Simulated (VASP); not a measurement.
# Sc3SnB (Pm-3m) in VASP: single point with r2SCAN

Aim: the single point of Sc3SnB with r2SCAN.

Everything below comes from runs of VASP 6.6.1. Logs are shortened: lines on timing, memory, paths and dates and some standing lists are left out, and cuts for length are marked.

## (1) The cell of the first run

The structure is cubic, space group Pm-3m (No. 221). The conventional cell has a = 4.542 Å, b = 4.542 Å, c = 4.542 Å, α = 90.00°, β = 90.00°, γ = 90.00°. Within 3.0 Å of Sc (site symmetry 4/mmm) lie 2 B at 2.27 Å. Sn (site symmetry m-3m) has 12 Sc at 3.21 Å and 8 B at 3.93 Å within 4.2 Å. Within 3.0 Å of B (site symmetry m-3m) lie 6 Sc at 2.27 Å.

## (2) Single point, r2SCAN

POSCAR

```
Sc3SnB
1.0
    4.5419010000      0.0000000000      0.0000000000
    0.0000000000      4.5419010000      0.0000000000
    0.0000000000      0.0000000000      4.5419010000
Sc Sn B
3 1 1
Direct
    0.0000000000      0.5000000000      0.5000000000
    0.5000000000      0.0000000000      0.5000000000
    0.5000000000      0.5000000000      0.0000000000
    0.0000000000      0.0000000000      0.0000000000
    0.5000000000      0.5000000000      0.5000000000
```

INCAR.step1

```
SYSTEM = Sc3SnB
ALGO = Normal ; EDIFF = 1E-4
ENCUT = 520 ; GGA = PE
ISMEAR = 1 ; LASPH = .TRUE.
LCHARG = .FALSE. ; LREAL = .FALSE.
LWAVE = .TRUE. ; NBANDS = 33
NELM = 80 ; PREC = Accurate
SIGMA = 0.1527
```

INCAR.step2

```
SYSTEM = Sc3SnB
ALGO = Normal ; EDIFF = 1E-6
ENCUT = 520 ; ISIF = 2
ISMEAR = 1 ; ISTART = 1
LASPH = .TRUE. ; LCHARG = .FALSE.
LMIXTAU = .TRUE. ; LREAL = .FALSE.
LWAVE = .FALSE. ; METAGGA = R2SCAN
NBANDS = 33 ; NELM = 80
PREC = Accurate ; SIGMA = 0.1527
```

KPOINTS

```
k-points
0
G
  8 8 8
  0 0 0
```

Potentials or basis: VASP PAW PBE potentials, release 64 (Sc_sv, Sn_d, B).

The run is started by

```console
$ cat potpaw_PBE.64/Sc_sv/POTCAR potpaw_PBE.64/Sn_d/POTCAR potpaw_PBE.64/B/POTCAR > POTCAR
$ cp INCAR.step1 INCAR
$ mpirun -np 1 vasp_std > vasp.out
$ cp INCAR.step2 INCAR
$ mpirun -np 1 vasp_std > vasp.out
```

OUTCAR:

```text
SYSTEM = Sc3SnB
   EDIFF = 1E-6
   ENCUT = 520
   ISIF = 2
   ISMEAR = 1
   ISTART = 1
   LASPH = .TRUE.
   LREAL = .FALSE.
   METAGGA = R2SCAN
   NELM = 80
   PREC = Accurate

 ion  position               nearest neighbor table
   1  0.000  0.500  0.500-   5 2.27   5 2.27   4 3.21   2 3.21   3 3.21   4 3.21   2 3.21   4 3.21
                             4 3.21   2 3.21   3 3.21   3 3.21   3 3.21   2 3.21
   2  0.500  0.000  0.500-   5 2.27   5 2.27   4 3.21   1 3.21   3 3.21   4 3.21   1 3.21   3 3.21
                             3 3.21   3 3.21   1 3.21   4 3.21   4 3.21   1 3.21
   3  0.500  0.500  0.000-   5 2.27   5 2.27   4 3.21   1 3.21   1 3.21   2 3.21   2 3.21   2 3.21
                             4 3.21   2 3.21   1 3.21   4 3.21   1 3.21   4 3.21
   4  0.000  0.000  0.000-   1 3.21   2 3.21   3 3.21   1 3.21   2 3.21   1 3.21   3 3.21   1 3.21
                             2 3.21   3 3.21   2 3.21   3 3.21
   5  0.500  0.500  0.500-   1 2.27   2 2.27   3 2.27   3 2.27   2 2.27   1 2.27

  LATTYP: Found a simple cubic cell.
 ALAT       =     4.5419010000

  Lattice vectors:

 A1 = (   4.5419010000,   0.0000000000,   0.0000000000)
 A2 = (   0.0000000000,   4.5419010000,   0.0000000000)
 A3 = (   0.0000000000,   0.0000000000,   4.5419010000)

Analysis of symmetry for initial positions (statically):
=====================================================================
 Subroutine PRICEL returns:
 Original cell was already a primitive cell.

 Routine SETGRP: Setting up the symmetry group for a
 simple cubic supercell.

 Subroutine GETGRP returns: Found 48 space group operations
 (whereof 48 operations were pure point group operations)
 out of a pool of 48 trial point group operations.

The static configuration has the point symmetry O_h .

Analysis of symmetry for dynamics (positions and initial velocities):
=====================================================================
 Subroutine PRICEL returns:
 Original cell was already a primitive cell.

 Routine SETGRP: Setting up the symmetry group for a
 simple cubic supercell.

 Subroutine GETGRP returns: Found 48 space group operations
 (whereof 48 operations were pure point group operations)
 out of a pool of 48 trial point group operations.

The dynamic configuration has the point symmetry O_h .

 Subroutine INISYM returns: Found 48 space group operations
 (whereof 48 operations are pure point group operations),
 and found     1 'primitive' translations

----------------------------------------------------------------------------------------

                                     Primitive cell

  volume of cell :      93.6943

  direct lattice vectors                    reciprocal lattice vectors
     4.541901000  0.000000000  0.000000000     0.220172126  0.000000000  0.000000000
     0.000000000  4.541901000  0.000000000     0.000000000  0.220172126  0.000000000
     0.000000000  0.000000000  4.541901000     0.000000000  0.000000000  0.220172126

  length of vectors
     4.541901000  4.541901000  4.541901000     0.220172126  0.220172126  0.220172126

  position of ions in fractional coordinates (direct lattice)
     0.000000000  0.500000000  0.500000000
     0.500000000  0.000000000  0.500000000
     0.500000000  0.500000000  0.000000000
     0.000000000  0.000000000  0.000000000
     0.500000000  0.500000000  0.500000000

  ion indices of the primitive-cell ions
   primitive index   ion index
                 1           1
                 2           2
                 3           3
                 4           4
                 5           5

----------------------------------------------------------------------------------------

 KPOINTS: k-points

Automatic generation of k-mesh.
 Grid dimensions read from file:
 generate k-points for:    8    8    8

 Generating k-lattice:

  Cartesian coordinates                     Fractional coordinates (reciprocal lattice)
     0.027521516  0.000000000  0.000000000     0.125000000  0.000000000  0.000000000
     0.000000000  0.027521516  0.000000000     0.000000000  0.125000000  0.000000000
     0.000000000  0.000000000  0.027521516     0.000000000  0.000000000  0.125000000

  Length of vectors
     0.027521516  0.027521516  0.027521516

  Shift w.r.t. Gamma in fractional coordinates (k-lattice)
     0.000000000  0.000000000  0.000000000

 Subroutine IBZKPT returns following result:
 ===========================================

 Found     35 irreducible k-points:

 Following reciprocal coordinates:
            Coordinates               Weight
  0.000000  0.000000  0.000000      1.000000
  0.125000  0.000000  0.000000      6.000000
  0.250000  0.000000  0.000000      6.000000
  0.375000  0.000000  0.000000      6.000000
  0.500000  0.000000  0.000000      3.000000
  0.125000  0.125000  0.000000     12.000000
[... 16 lines left out ...]
  0.375000  0.375000  0.125000     24.000000
  0.500000  0.375000  0.125000     24.000000
 [... further k-points ...]
   k-points           NKPTS =     35   k-points in BZ     NKDIM =     35   number of bands    NBANDS=     33
   number of dos      NEDOS =    301   number of ions     NIONS =      5
   total plane-waves  NPLWV =  46656
   dimension x,y,z NGX =    36 NGY =   36 NGZ =   36
   dimension x,y,z NGXF=    72 NGYF=   72 NGZF=   72
   ions per type =               3   1   1
   NGX,Y,Z   is equivalent  to a cutoff of  13.18, 13.18, 13.18 a.u.
   NGXF,Y,Z  is equivalent  to a cutoff of  26.35, 26.35, 26.35 a.u.
 SYSTEM =  Sc3SnB
   PREC   = accura    normal or accurate (medium, high low for compatibility)
   ISTART =      1    job   : 0-new  1-cont  2-samecut
   ICHARG =      0    charge: 1-file 2-atom 10-const
   ISPIN  =      1    spin polarized calculation?
   LNONCOLLINEAR =      F non collinear calculations
   LSORBIT =      F    spin-orbit coupling
   LASPH  =      T    aspherical Exc in radial PAW
   ENCUT  =  520.0 eV  38.22 Ry    6.18 a.u.   8.44  8.44  8.44*2*pi/ulx,y,z
   NELM   =     80;   NELMIN=  2; NELMDL=  0     # of ELM steps
   EDIFF  = 0.1E-05   stopping-criterion for ELM
   LREAL  =      F    real-space projection
   EDIFFG = 0.1E-04   stopping-criterion for IOM
   NSW    =      0    number of steps for IOM
   IBRION =     -1    ionic relax: 0-MD 1-quasi-New 2-CG
   NFREE  =      0    steps in history (QN), initial steepest desc. (CG)
   ISIF   =      2    stress and relaxation
   ISYM   =      2    0-nonsym 1-usesym 2-fastsym
   POTIM  = 0.5000    time-step for ionic-motion
   TEBEG  =    0.0;   TEEND  =   0.0 temperature during run
   PSTRESS=    0.0 pullay stress
   NELECT =      50.0000    total number of electrons
   NUPDOWN=      -1.0000    fix difference up-down
   EMIN   =  10.00;   EMAX   =-10.00  energy-range for DOS
   EFERMI =   0.00;   METHOD = LEGACY
   ISMEAR =     1;   SIGMA  =   0.15  broadening in eV -4-tet -1-fermi 0-gaus
   EFERMI_NEDOS =   21; number of points for ismear=-14 and -15
   IALGO  =     38    algorithm
   IMIX   =      4    mixing-type and parameters
     AMIX     =   0.40;   BMIX     =  1.00
     AMIX_MAG =   1.60;   BMIX_MAG =  1.00
  volume/ion in A,a.u.               =      18.74       126.46
  Fermi-wavevector in a.u.,A,eV,Ry     =   1.327885  2.509339 23.990866  1.763279
  Thomas-Fermi vector in A             =   2.457164
   LORBIT       =      0    0 simple, 1 ext, 2 COOP (PROOUT), +10 PAW based schemes
   METAGGA = R2SCAN    functional components
   LHFCALC =     F    Hartree Fock is set to
   AEXX    =    0.0000 exact exchange contribution
   IVDW    =     0    specifies the selected vdW correction
   LEPSILON=     F    determine dielectric tensor
   LRPA    =     F    only Hartree local field effects (RPA)
 non-spin polarized calculation
 Methfessel and Paxton  Order N= 1 SIGMA  =   0.15
  energy-cutoff  :      520.00
  volume of cell :       93.69
 maximum number of plane-waves:      2560
 NGX is ok and might be reduce to    36
   NGX = 17   NGY = 17   NGZ = 17

 number of electron      50.0000031 magnetization

 Free energy of the ion-electron system (eV)
  ---------------------------------------------------
  ext. energy  EPLUGINS =         0.00000000
  ---------------------------------------------------
  free energy    TOTEN  =       -69.50272957 eV

  energy without entropy =      -69.50265502  energy(sigma->0) =      -69.50270472

 E-fermi :   5.8044     XC(G=0): -11.4913

 val. band max:        5.7753647819   @ k =   0.1250   0.1250   0.0000
 cond. band min:       5.8241861348   @ k =   0.1250   0.0000   0.0000
 fundamental gap:      0.0488213529
 Fermi energy:         5.8043826736

 k-point     1 :       0.0000    0.0000    0.0000
  band No.  band energies     occupation
      1     -45.2768      2.00000
      2     -45.1961      2.00000
      3     -45.1961      2.00000
      4     -23.1308      2.00000
      5     -23.1308      2.00000
      6     -23.1308      2.00000
[... 25 lines left out ...]
     32       8.6458     -0.00000
     33       8.6458     -0.00000

 k-point     2 :       0.1250    0.0000    0.0000
  band No.  band energies     occupation
      1     -45.2741      2.00000
      2     -45.1988      2.00000
      3     -45.1961      2.00000
      4     -23.1240      2.00000
      5     -23.1240      2.00000
      6     -23.1221      2.00000
[... 25 lines left out ...]
     32       8.9986      0.00000
     33       8.9989      0.00000

 k-point     3 :       0.2500    0.0000    0.0000
  band No.  band energies     occupation
      1     -45.2665      2.00000
      2     -45.2064      2.00000
      3     -45.1960      2.00000
      4     -23.1054      2.00000
      5     -23.1054      2.00000
      6     -23.0988      2.00000
[... 25 lines left out ...]
     32       9.4566      0.00000
     33       9.6868      0.00000

 k-point     4 :       0.3750    0.0000    0.0000
  band No.  band energies     occupation
      1     -45.2562      2.00000
      2     -45.2167      2.00000
      3     -45.1959      2.00000
      4     -23.0817      2.00000
      5     -23.0817      2.00000
      6     -23.0709      2.00000
[... 673 lines left out ...]
     32       8.9586      0.00000
     33       9.0393      0.00000

 k-point    23 :       0.3750    0.3750    0.1250
  band No.  band energies     occupation
      1     -45.2384      2.00000
      2     -45.2189      2.00000
      3     -45.2112      2.00000
      4     -23.1472      2.00000
      5     -23.0884      2.00000
      6     -23.0697      2.00000
[... 25 lines left out ...]
     32       8.9039      0.00000
     33       9.0840      0.00000

 k-point    24 :       0.5000    0.3750    0.1250
  band No.  band energies     occupation
      1     -45.2323      2.00000
      2     -45.2229      2.00000
      3     -45.2132      2.00000
      4     -23.1536      2.00000
      5     -23.0822      2.00000
      6     -23.0734      2.00000
[... 25 lines left out ...]
     32       8.8542     -0.00000
     33       9.1366      0.00000

 [... further k-points ...]
[... 5 lines left out ...]
  --------------------------------------------------------------------------------------
  -------------------------------------------------------------------------------------
  Total        4.2869978      4.2869978      4.2869978      0.0000000      0.0000000     -0.0000000
  in kB       73.3079124     73.3079124     73.3079124      0.0000000      0.0000000     -0.0000000
  external PRESSURE =      73.3079124 kB  Pullay stress =       0.0000000 kB

 VOLUME and BASIS-vectors are now :
 -----------------------------------------------------------------------------
  energy-cutoff  :      520.00
  volume of cell :       93.69
      direct lattice vectors                 reciprocal lattice vectors
     4.541901000  0.000000000  0.000000000     0.220172126  0.000000000  0.000000000
     0.000000000  4.541901000  0.000000000     0.000000000  0.220172126  0.000000000
     0.000000000  0.000000000  4.541901000     0.000000000  0.000000000  0.220172126

 POSITION                                       TOTAL-FORCE (eV/Angst)
 -----------------------------------------------------------------------------------
      0.00000      2.27095      2.27095         0.000000      0.000000      0.000000
      2.27095      0.00000      2.27095         0.000000      0.000000      0.000000
      2.27095      2.27095      0.00000         0.000000      0.000000      0.000000
      0.00000      0.00000      0.00000         0.000000      0.000000      0.000000
      2.27095      2.27095      2.27095         0.000000      0.000000      0.000000
 -----------------------------------------------------------------------------------
    total drift:                                0.000000      0.000000      0.000000

  FREE ENERGIE OF THE ION-ELECTRON SYSTEM (eV)
  ---------------------------------------------------
  free  energy   TOTEN  =       -69.5027295652 eV

  energy  without entropy=      -69.5026550213  energy(sigma->0) =      -69.50270472
```

Wall time 5.4 min (1 thread of Intel Xeon Platinum 8375C at 2.90GHz (Ice Lake), shared host); peak memory 0.28 GiB.

Results:

- Free energy: -69.5027 eV
- Pressure: 7.3 GPa
- Band gap on the k mesh: zero (bands 25 and 26 overlap by 0.09 eV)

Levels at points of the mesh, in eV from the Fermi level:
| k point | band 22 | band 23 | band 24 | band 25 | band 26 | band 27 | band 28 | band 29 |
| --- | --- | --- | --- | --- | --- | --- | --- | --- |
| (0.00, 0.00, 0.00) | -1.01 | -0.50 | -0.50 | 0.05 | 0.05 | 0.05 | 2.61 | 2.61 |
| (0.50, 0.00, 0.00) | -1.31 | -1.31 | -0.59 | -0.59 | 0.50 | 0.63 | 1.91 | 2.09 |
| (0.50, 0.50, 0.00) | -1.44 | -1.20 | -1.18 | -1.18 | 1.50 | 1.50 | 1.95 | 1.95 |
| (0.50, 0.50, 0.50) | -3.09 | -2.14 | -2.14 | -2.14 | 1.73 | 1.73 | 1.73 | 2.01 |

Caveat: the cell stands under pressure; the PAW data sets were made with another functional, which shifts forces and pressure a little; spin-orbit coupling is left out, which moves the levels of the heavy elements.

The gap in the log of VASP goes by the Fermi energy; the results here count the filled bands.